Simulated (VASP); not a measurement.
# CaMg3 (P1) in VASP: single point with r2SCAN

Aim: the single point of CaMg3 with r2SCAN.

Program: VASP 6.6.1. These are calculated values, not measurements. Logs are shortened: lines on timing, memory, paths and dates and some standing lists are left out, and cuts for length are marked.

### Step 1. The cell of the first run

The typed cell holds 4 atoms: a = 3.409 Å, b = 3.409 Å, c = 10.881 Å, α = 90.00°, β = 90.00°, γ = 120.00°.

### Step 2. Single point, r2SCAN

Contents of POSCAR:

```
CaMg3
1.0
    3.4090740000      0.0000000000      0.0000000000
   -1.7045370000      2.9523450000      0.0000000000
    0.0000000000      0.0000000000     10.8806750000
Ca Mg
1 3
Direct
    0.0000000000      0.0000000000      0.5000000000
    0.0000000000      0.0000000000      0.0000000000
    0.6666666667      0.3333333333      0.7645480000
    0.6813334061      0.3333333333      0.2354520000
```

Contents of INCAR.step1:

```
SYSTEM = CaMg3
ALGO = Normal
EDIFF = 1E-4
ENCUT = 520
GGA = PE
ISMEAR = 1
LASPH = .TRUE.
LCHARG = .FALSE.
LREAL = .FALSE.
LWAVE = .TRUE.
NBANDS = 16
NELM = 80
PREC = Accurate
SIGMA = 0.1
```

Contents of INCAR.step2:

```
SYSTEM = CaMg3
ALGO = Normal
EDIFF = 1E-6
ENCUT = 520
ISIF = 2
ISMEAR = 1
ISTART = 1
LASPH = .TRUE.
LCHARG = .TRUE.
LELF = .TRUE.
LMIXTAU = .TRUE.
LREAL = .FALSE.
LVHAR = .TRUE.
LWAVE = .FALSE.
METAGGA = R2SCAN
NBANDS = 16
NELM = 80
PREC = Accurate
SIGMA = 0.1
```

Contents of KPOINTS:

```
k-points
0
G
  9 9 3
  0 0 0
```

Potentials or basis: VASP PAW PBE potentials, release 64 (Ca_sv, Mg).

Run with:

```sh
> cat potpaw_PBE.64/Ca_sv/POTCAR potpaw_PBE.64/Mg/POTCAR > POTCAR
> cp INCAR.step1 INCAR
> mpirun -np 1 vasp_std > vasp.out
> cp INCAR.step2 INCAR
> mpirun -np 1 vasp_std > vasp.out
```

OUTCAR:

```text
SYSTEM = CaMg3
   EDIFF = 1E-6
   ENCUT = 520
   ISIF = 2
   ISMEAR = 1
   ISTART = 1
   LASPH = .TRUE.
   LREAL = .FALSE.
   METAGGA = R2SCAN
   NELM = 80
   PREC = Accurate

 ion  position               nearest neighbor table
   1  0.000  0.000  0.500-
   2  0.000  0.000  0.000-   4 3.20   3 3.23   3 3.23   3 3.23   4 3.23   4 3.26
   3  0.667  0.333  0.765-   2 3.23   2 3.23   2 3.23
   4  0.681  0.333  0.235-   2 3.20   2 3.23   2 3.26

  LATTYP: Found a hexagonal cell.
 ALAT       =     3.4090740000
 C/A-ratio  =     3.1916804974

  Lattice vectors:

 A1 = (   3.4090740000,   0.0000000000,   0.0000000000)
 A2 = (  -1.7045370000,   2.9523450000,   0.0000000000)
 A3 = (   0.0000000000,   0.0000000000,  10.8806750000)

Analysis of symmetry for initial positions (statically):
=====================================================================
 Subroutine PRICEL returns:
 Original cell was already a primitive cell.

 Routine SETGRP: Setting up the symmetry group for a
 hexagonal supercell.

 Subroutine GETGRP returns: Found  1 space group operations
 (whereof  1 operations were pure point group operations)
 out of a pool of 24 trial point group operations.

The static configuration has the point symmetry C_1 .

Analysis of symmetry for dynamics (positions and initial velocities):
=====================================================================
 Subroutine PRICEL returns:
 Original cell was already a primitive cell.

 Routine SETGRP: Setting up the symmetry group for a
 hexagonal supercell.

 Subroutine GETGRP returns: Found  1 space group operations
 (whereof  1 operations were pure point group operations)
 out of a pool of 24 trial point group operations.

The dynamic configuration has the point symmetry C_1 .

 Subroutine INISYM returns: Found  1 space group operations
 (whereof  1 operations are pure point group operations),
 and found     1 'primitive' translations

----------------------------------------------------------------------------------------

[... 90 lines left out ...]
   ISPIN  =      1    spin polarized calculation?
   LNONCOLLINEAR =      F non collinear calculations
   LSORBIT =      F    spin-orbit coupling
   LASPH  =      T    aspherical Exc in radial PAW
   ENCUT  =  520.0 eV  38.22 Ry    6.18 a.u.   6.34  6.34 20.23*2*pi/ulx,y,z
   NELM   =     80;   NELMIN=  2; NELMDL=  0     # of ELM steps
   EDIFF  = 0.1E-05   stopping-criterion for ELM
   LREAL  =      F    real-space projection
   EDIFFG = 0.1E-04   stopping-criterion for IOM
   NSW    =      0    number of steps for IOM
   IBRION =     -1    ionic relax: 0-MD 1-quasi-New 2-CG
   NFREE  =      0    steps in history (QN), initial steepest desc. (CG)
   ISIF   =      2    stress and relaxation
   ISYM   =      2    0-nonsym 1-usesym 2-fastsym
   POTIM  = 0.5000    time-step for ionic-motion
   TEBEG  =    0.0;   TEEND  =   0.0 temperature during run
   PSTRESS=    0.0 pullay stress
   NELECT =      16.0000    total number of electrons
   NUPDOWN=      -1.0000    fix difference up-down
   EMIN   =  10.00;   EMAX   =-10.00  energy-range for DOS
   EFERMI =   0.00;   METHOD = LEGACY
   ISMEAR =     1;   SIGMA  =   0.10  broadening in eV -4-tet -1-fermi 0-gaus
   EFERMI_NEDOS =   21; number of points for ismear=-14 and -15
   IALGO  =     38    algorithm
   IMIX   =      4    mixing-type and parameters
     AMIX     =   0.40;   BMIX     =  1.00
     AMIX_MAG =   1.60;   BMIX_MAG =  1.00
  volume/ion in A,a.u.               =      27.38       184.75
  Fermi-wavevector in a.u.,A,eV,Ry     =   0.862240  1.629398 10.115367  0.743459
  Thomas-Fermi vector in A             =   1.980013
   LORBIT       =      0    0 simple, 1 ext, 2 COOP (PROOUT), +10 PAW based schemes
   METAGGA = R2SCAN    functional components
   LHFCALC =     F    Hartree Fock is set to
   AEXX    =    0.0000 exact exchange contribution
   IVDW    =     0    specifies the selected vdW correction
   LEPSILON=     F    determine dielectric tensor
   LRPA    =     F    only Hartree local field effects (RPA)
 non-spin polarized calculation
 Methfessel and Paxton  Order N= 1 SIGMA  =   0.10
  energy-cutoff  :      520.00
  volume of cell :      109.51
 maximum number of plane-waves:      2968
 NGX is ok and might be reduce to    28
   NGX = 13   NGY = 13   NGZ = 41

 number of electron      16.0000003 magnetization

 Free energy of the ion-electron system (eV)
  ---------------------------------------------------
  ext. energy  EPLUGINS =         0.00000000
  ---------------------------------------------------
  free energy    TOTEN  =       -19.01073301 eV

  energy without entropy =      -19.00610165  energy(sigma->0) =      -19.00918922

 E-fermi :   2.3034     XC(G=0):  -8.8070

 val. band max:        2.3003741939   @ k =  -0.4444   0.3333   0.3333
 cond. band min:       2.3376660924   @ k =   0.3333   0.3333   0.3333
 fundamental gap:      0.0372918985
 Fermi energy:         2.3033514408

 k-point     1 :       0.0000    0.0000    0.0000
  band No.  band energies     occupation
      1     -40.8613      2.00000
      2     -20.9516      2.00000
      3     -20.8386      2.00000
      4     -20.8365      2.00000
      5      -4.1590      2.00000
      6      -2.8096      2.00000
[... 433 lines left out ...]
      3     -20.9518      2.00000
      4     -20.8847      2.00000
      5      -1.2248      2.00000
      6      -0.0735      2.00000
[... 8 lines left out ...]
     15       6.4254      0.00000
     16       6.7728      0.00000

 [... further k-points ...]

------------------------ aborting loop because EDIFF is reached ----------------------------------------

  FORCE on cell =-STRESS in cart. coord.  units (eV):
  Direction    XX          YY          ZZ          XY          YZ          ZX
  --------------------------------------------------------------------------------------
  -------------------------------------------------------------------------------------
  Total        0.1829125      0.1850480     -0.7769781     -0.0729743      0.0005547     -0.0100178
  in kB        2.6760521      2.7072955    -11.3673697     -1.0676311      0.0081155     -0.1465630
  external PRESSURE =      -1.9946740 kB  Pullay stress =       0.0000000 kB

 VOLUME and BASIS-vectors are now :
 -----------------------------------------------------------------------------
  energy-cutoff  :      520.00
  volume of cell :      109.51
      direct lattice vectors                 reciprocal lattice vectors
     3.409074000  0.000000000  0.000000000     0.293334788  0.169356901  0.000000000
    -1.704537000  2.952345000  0.000000000     0.000000000  0.338713802  0.000000000
     0.000000000  0.000000000 10.880675000     0.000000000  0.000000000  0.091906063

 POSITION                                       TOTAL-FORCE (eV/Angst)
 -----------------------------------------------------------------------------------
      0.00000      0.00000      5.44034         0.015744     -0.000739      0.000881
      0.00000      0.00000      0.00000         0.018828     -0.000927     -0.001108
      1.70454      0.98411      8.31880         0.001619      0.000028      0.036063
      1.75454      0.98411      2.56188        -0.036191      0.001638     -0.035836
 -----------------------------------------------------------------------------------
    total drift:                               -0.000007     -0.000013      0.000000

  FREE ENERGIE OF THE ION-ELECTRON SYSTEM (eV)
  ---------------------------------------------------
  free  energy   TOTEN  =       -19.0107330091 eV

  energy  without entropy=      -19.0061016509  energy(sigma->0) =      -19.00918922
```

OSZICAR.step1:

```text
N       E                     dE             d eps       ncg     rms          rms(c)
DAV:   1     0.822869639168E+02    0.82287E+02   -0.67360E+03  3912   0.804E+02
DAV:   2    -0.205641788634E+01   -0.84343E+02   -0.81604E+02  4800   0.199E+02
DAV:   3    -0.669191937443E+01   -0.46355E+01   -0.45369E+01  7296   0.352E+01
DAV:   4    -0.679153714216E+01   -0.99618E-01   -0.99535E-01  4432   0.546E+00
DAV:   5    -0.679541975572E+01   -0.38826E-02   -0.38814E-02  6432   0.737E-01    0.303E+00
DAV:   6    -0.637385219330E+01    0.42157E+00   -0.15912E+00  5656   0.838E+00    0.287E+00
DAV:   7    -0.611667726788E+01    0.25717E+00   -0.44306E-01  4384   0.292E+00    0.141E+00
DAV:   8    -0.610275401914E+01    0.13923E-01   -0.57093E-02  5688   0.163E+00    0.336E-01
DAV:   9    -0.610132897962E+01    0.14250E-02   -0.66985E-03  4384   0.471E-01    0.122E-01
DAV:  10    -0.610118791739E+01    0.14106E-03   -0.27378E-03  5240   0.361E-01    0.648E-02
DAV:  11    -0.610098781060E+01    0.20011E-03   -0.39495E-04  4824   0.131E-01    0.105E-02
DAV:  12    -0.610098251614E+01    0.52945E-05   -0.38912E-05  3056   0.381E-02
   1 F= -.61009825E+01 E0= -.60992604E+01  d E =-.516648E-02
```

Run time: 7.6 min. Hardware: 1 thread of Intel Xeon Platinum 8559C (Emerald Rapids), shared host; peak memory 0.42 GiB.

Results:

```yaml
Free_energy: -19.0107 eV
Pressure: -0.2 GPa
Largest_force: 0.051 eV/Å
Band_gap_on_the_k_mesh: zero (bands 8 and 9 overlap by 1.42 eV)
```

Forces in eV/Å, atoms in the order of the input:
```
Ca   0.016 -0.001  0.001
Mg   0.019 -0.001 -0.001
Mg   0.002  0.000  0.036
Mg  -0.036  0.002 -0.036
```

Stress tensor (GPa, compression positive):
```
 0.27 -0.11 -0.01
-0.11  0.27  0.00
-0.01  0.00 -1.14
```

Levels at points of the mesh, in eV from the Fermi level:
```csv
k point,band 6,band 7,band 8,band 9,band 10,band 11
"(0.00, 0.00, 0.00)",-5.11,-4.34,-1.02,-0.87,2.92,3.23
```

Caveat: the PAW data sets were made with another functional, which shifts forces and pressure a little.

The gap in the log of VASP goes by the Fermi energy; the results here count the filled bands.